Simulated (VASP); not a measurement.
# Li2SnF6 (P-31m) in VASP: single point with r2SCAN

Aim: the single point of Li2SnF6 with r2SCAN.

Program: VASP 6.6.1. These are calculated values, not measurements. Logs are shortened: lines on timing, memory, paths and dates and some standing lists are left out, and cuts for length are marked.

## (1) The structure

The structure is trigonal, space group P-31m (No. 162). The conventional cell has a = 4.925 Å, b = 4.925 Å, c = 4.554 Å, α = 90.00°, β = 90.00°, γ = 120.00°. Li (site symmetry 32) has 6 F at 2.00 Å as nearest neighbours. Sn (site symmetry -3m) is surrounded by 6 F at 1.98 Å. F (site symmetry m) is surrounded by 1 Sn at 1.98 Å and 2 Li at 2.00 Å.

The cell comes from a database or a generator and needn't be the stable form of this composition.

## (2) Single point, r2SCAN

POSCAR reads:

```
Li2SnF6
1.0
    4.9246800587      0.0000000000      0.0000000000
   -2.4623400293      4.2648980364      0.0000000000
    0.0000000000      0.0000000000      4.5536246530
Li Sn F
2 1 6
Direct
    0.6666666667      0.3333333333      0.5000000000
    0.3333333333      0.6666666667      0.5000000000
    0.0000000000      0.0000000000      0.0000000000
    0.3269093223      0.3269093223      0.2534065461
    0.6730906777      0.6730906777      0.7465934539
    0.6730906777      0.0000000000      0.2534065461
    0.3269093223      0.0000000000      0.7465934539
    0.0000000000      0.6730906777      0.2534065461
    0.0000000000      0.3269093223      0.7465934539
```

INCAR.step1 reads:

```
SYSTEM = Li2SnF6
ALGO     = Normal         ! electronic algorithm
EDIFF    = 1E-4           ! SCF threshold, eV
ENCUT    = 520            ! plane-wave cutoff, eV
GGA      = PE             ! functional
ISMEAR   = 0              ! smearing method
LASPH    = .True.         ! aspherical terms in the spheres
LCHARG   = .False.        ! write CHGCAR
LREAL    = .False.        ! projectors in reciprocal space
LWAVE    = .True.         ! write WAVECAR
NBANDS   = 41             ! bands
NELM     = 100            ! most SCF steps
PREC     = Accurate       ! precision mode
SIGMA    = 0.02           ! smearing width, eV
```

INCAR.step2 reads:

```
SYSTEM = Li2SnF6
ALGO     = Normal         ! electronic algorithm
EDIFF    = 1E-6           ! SCF threshold, eV
ENCUT    = 520            ! plane-wave cutoff, eV
ISIF     = 2              ! what is computed and relaxed
ISMEAR   = 0              ! smearing method
ISTART   = 1            
LASPH    = .True.         ! aspherical terms in the spheres
LCHARG   = .False.        ! write CHGCAR
LMIXTAU  = .True.       
LREAL    = .False.        ! projectors in reciprocal space
LWAVE    = .False.        ! write WAVECAR
METAGGA  = R2SCAN         ! meta-GGA
NBANDS   = 41             ! bands
NELM     = 100            ! most SCF steps
PREC     = Accurate       ! precision mode
SIGMA    = 0.02           ! smearing width, eV
```

KPOINTS reads:

```
k-points
0
Gamma
  6 6 6
  0 0 0
```

Potentials or basis: VASP PAW PBE potentials, release 64 (Li_sv, Sn_d, F).

Launch:

```
cat potpaw_PBE.64/Li_sv/POTCAR potpaw_PBE.64/Sn_d/POTCAR potpaw_PBE.64/F/POTCAR > POTCAR
cp INCAR.step1 INCAR
mpirun -np 1 vasp_std > vasp.out
cp INCAR.step2 INCAR
mpirun -np 1 vasp_std > vasp.out
```

OUTCAR:

```text
SYSTEM = Li2SnF6
   EDIFF = 1E-6
   ENCUT = 520
   ISIF = 2
   ISMEAR = 0
   ISTART = 1
   LASPH = .True.
   LREAL = .False.
   METAGGA = R2SCAN
   NELM = 100
   PREC = Accurate

 ion  position               nearest neighbor table
   1  0.667  0.333  0.500-   9 2.00   6 2.00   7 2.00   8 2.00   4 2.00   5 2.00
   2  0.333  0.667  0.500-   8 2.00   7 2.00   6 2.00   9 2.00   5 2.00   4 2.00
   3  0.000  0.000  0.000-   6 1.98   7 1.98   8 1.98   9 1.98   4 1.98   5 1.98
   4  0.327  0.327  0.253-   3 1.98   1 2.00   2 2.00
   5  0.673  0.673  0.747-   3 1.98   2 2.00   1 2.00
   6  0.673  0.000  0.253-   3 1.98   1 2.00   2 2.00
   7  0.327  0.000  0.747-   3 1.98   2 2.00   1 2.00
   8  0.000  0.673  0.253-   3 1.98   2 2.00   1 2.00
   9  0.000  0.327  0.747-   3 1.98   1 2.00   2 2.00

  LATTYP: Found a hexagonal cell.
 ALAT       =     4.9246800587
 C/A-ratio  =     0.9246539062

  Lattice vectors:

 A1 = (   4.9246800587,   0.0000000000,   0.0000000000)
 A2 = (  -2.4623400293,   4.2648980364,   0.0000000000)
 A3 = (   0.0000000000,   0.0000000000,   4.5536246530)

Analysis of symmetry for initial positions (statically):
=====================================================================
 Subroutine PRICEL returns:
 Original cell was already a primitive cell.

 Routine SETGRP: Setting up the symmetry group for a
 hexagonal supercell.

 Subroutine GETGRP returns: Found 12 space group operations
 (whereof 12 operations were pure point group operations)
 out of a pool of 24 trial point group operations.

The static configuration has the point symmetry D_3d.

Analysis of symmetry for dynamics (positions and initial velocities):
=====================================================================
 Subroutine PRICEL returns:
 Original cell was already a primitive cell.

 Routine SETGRP: Setting up the symmetry group for a
 hexagonal supercell.

 Subroutine GETGRP returns: Found 12 space group operations
 (whereof 12 operations were pure point group operations)
 out of a pool of 24 trial point group operations.

The dynamic configuration has the point symmetry D_3d.

 Subroutine INISYM returns: Found 12 space group operations
 (whereof 12 operations are pure point group operations),
 and found     1 'primitive' translations

----------------------------------------------------------------------------------------

[... 114 lines left out ...]
   POTIM  = 0.5000    time-step for ionic-motion
   TEBEG  =    0.0;   TEEND  =   0.0 temperature during run
   PSTRESS=    0.0 pullay stress
   NELECT =      62.0000    total number of electrons
   NUPDOWN=      -1.0000    fix difference up-down
   EMIN   =  10.00;   EMAX   =-10.00  energy-range for DOS
   EFERMI =   0.00;   METHOD = LEGACY
   ISMEAR =     0;   SIGMA  =   0.02  broadening in eV -4-tet -1-fermi 0-gaus
   EFERMI_NEDOS =   21; number of points for ismear=-14 and -15
   IALGO  =     38    algorithm
   IMIX   =      4    mixing-type and parameters
     AMIX     =   0.40;   BMIX     =  1.00
     AMIX_MAG =   1.60;   BMIX_MAG =  1.00
  volume/ion in A,a.u.               =      10.63        71.71
  Fermi-wavevector in a.u.,A,eV,Ry     =   1.416851  2.677460 27.313232  2.007466
  Thomas-Fermi vector in A             =   2.538142
   LORBIT       =      0    0 simple, 1 ext, 2 COOP (PROOUT), +10 PAW based schemes
   METAGGA = R2SCAN    functional components
   LHFCALC =     F    Hartree Fock is set to
   AEXX    =    0.0000 exact exchange contribution
   IVDW    =     0    specifies the selected vdW correction
   LEPSILON=     F    determine dielectric tensor
   LRPA    =     F    only Hartree local field effects (RPA)
 non-spin polarized calculation
 Gauss-broadening in eV      SIGMA  =   0.02
  energy-cutoff  :      520.00
  volume of cell :       95.64
 maximum number of plane-waves:      2594
 NGX is ok and might be reduce to    40
   NGX = 19   NGY = 19   NGZ = 17

 number of electron      62.0000016 magnetization

 Free energy of the ion-electron system (eV)
  ---------------------------------------------------
  ext. energy  EPLUGINS =         0.00000000
  ---------------------------------------------------
  free energy    TOTEN  =       -75.02082158 eV

  energy without entropy =      -75.02082158  energy(sigma->0) =      -75.02082158

 E-fermi :  -0.9744     XC(G=0): -10.5581

 val. band max:       -1.0935466164   @ k =   0.5000   0.0000   0.0000
 cond. band min:       5.2537060842   @ k =   0.0000   0.0000   0.0000
 fundamental gap:      6.3472527006
 Fermi energy:        -0.9743918923

 k-point     1 :       0.0000    0.0000    0.0000
  band No.  band energies     occupation
      1     -42.7745      2.00000
      2     -42.7474      2.00000
      3     -22.9781      2.00000
      4     -22.8763      2.00000
      5     -22.8762      2.00000
      6     -22.2078      2.00000
[... 1045 lines left out ...]
     40      15.6229      0.00000
     41      16.5637      0.00000

 [... further k-points ...]

------------------------ aborting loop because EDIFF is reached ----------------------------------------

  FORCE on cell =-STRESS in cart. coord.  units (eV):
  Direction    XX          YY          ZZ          XY          YZ          ZX
  --------------------------------------------------------------------------------------
  -------------------------------------------------------------------------------------
  Total        0.1780902      0.1780902      0.2499905      0.0000000     -0.0000000      0.0000000
  in kB        2.9833678      2.9833678      4.1878413      0.0000000     -0.0000000      0.0000000
  external PRESSURE =       3.3848590 kB  Pullay stress =       0.0000000 kB

 VOLUME and BASIS-vectors are now :
 -----------------------------------------------------------------------------
  energy-cutoff  :      520.00
  volume of cell :       95.64
      direct lattice vectors                 reciprocal lattice vectors
     4.924680059  0.000000000  0.000000000     0.203058877  0.117236097  0.000000000
    -2.462340029  4.264898036  0.000000000     0.000000000  0.234472194  0.000000000
     0.000000000  0.000000000  4.553624653     0.000000000  0.000000000  0.219605276

 POSITION                                       TOTAL-FORCE (eV/Angst)
 -----------------------------------------------------------------------------------
      2.46234      1.42163      2.27681         0.000000      0.000000     -0.000000
     -0.00000      2.84327      2.27681         0.000000     -0.000000     -0.000000
      0.00000      0.00000      0.00000         0.000000      0.000000     -0.000000
      0.80496      1.39423      1.15392         0.068201      0.118127      0.107732
      1.65738      2.87066      3.39971        -0.068201     -0.118127     -0.107732
      3.31476      0.00000      1.15392        -0.136401     -0.000000      0.107732
      1.60992      0.00000      3.39971         0.136401      0.000000     -0.107732
     -1.65738      2.87066      1.15392         0.068201     -0.118127      0.107732
     -0.80496      1.39423      3.39971        -0.068201      0.118127     -0.107732
 -----------------------------------------------------------------------------------
    total drift:                                0.000000     -0.000000      0.000000

  FREE ENERGIE OF THE ION-ELECTRON SYSTEM (eV)
  ---------------------------------------------------
  free  energy   TOTEN  =       -75.0208215842 eV

  energy  without entropy=      -75.0208215842  energy(sigma->0) =      -75.02082158
```

OUTCAR.step1:

```text
SYSTEM = Li2SnF6
   EDIFF = 1E-4
   ENCUT = 520
   GGA = PE
   ISMEAR = 0
   LASPH = .True.
   LREAL = .False.
   NELM = 100
[... 1305 lines left out ...]
      1.60992      0.00000      3.39971         0.379141      0.000000     -0.244908
     -1.65738      2.87066      1.15392         0.189571     -0.328346      0.244908
     -0.80496      1.39423      3.39971        -0.189571      0.328346     -0.244908
 -----------------------------------------------------------------------------------
    total drift:                                0.000000     -0.000000      0.000000

  FREE ENERGIE OF THE ION-ELECTRON SYSTEM (eV)
  ---------------------------------------------------
  free  energy   TOTEN  =       -43.0401298743 eV

  energy  without entropy=      -43.0401298743  energy(sigma->0) =      -43.04012987
```

Run time: 5.5 min. Hardware: 1 thread of Intel Xeon Platinum 8488C (Sapphire Rapids), shared host; peak memory 0.31 GiB.

What came out:

```yaml
Free_energy: -75.0208 eV
Largest_force: 0.174 eV/Å
Band_gap_on_the_k_mesh: 6.35 eV, indirect (least direct gap 6.40 eV)
```

Forces on the atoms (eV/Å):
```
Li   0.000  0.000  0.000
Li   0.000  0.000  0.000
Sn   0.000  0.000  0.000
F    0.068  0.118  0.108
F   -0.068 -0.118 -0.108
F   -0.136  0.000  0.108
F    0.136  0.000 -0.108
F    0.068 -0.118  0.108
F   -0.068  0.118 -0.108
```

Levels at points of the mesh, in eV from the valence-band top:
```
           k point  band 27  band 28  band 29  band 30  band 31  band 32  band 33  band 34  band 35  band 36
(0.00, 0.00, 0.00)    -0.25    -0.25    -0.18    -0.18    -0.05     6.35    12.08    13.38    13.45    13.45
(0.50, 0.00, 0.00)    -0.69    -0.32    -0.26    -0.19     0.00     7.48    11.18    12.21    13.79    14.32
(0.00, 0.00, 0.50)    -0.55    -0.10    -0.10    -0.07    -0.07     7.30    10.99    13.21    13.21    13.84
(0.50, 0.00, 0.50)    -0.51    -0.38    -0.32    -0.29    -0.27     7.64    12.00    12.05    12.99    14.39
```

Caveat: the cutoff is under 1.25 times the usual one of these potentials, so pressure, stress and relaxed cells hold a basis-set (Pulay) error; the PAW data sets were made with another functional, which shifts forces and pressure a little; spin-orbit coupling is left out, which moves the levels of the heavy elements.
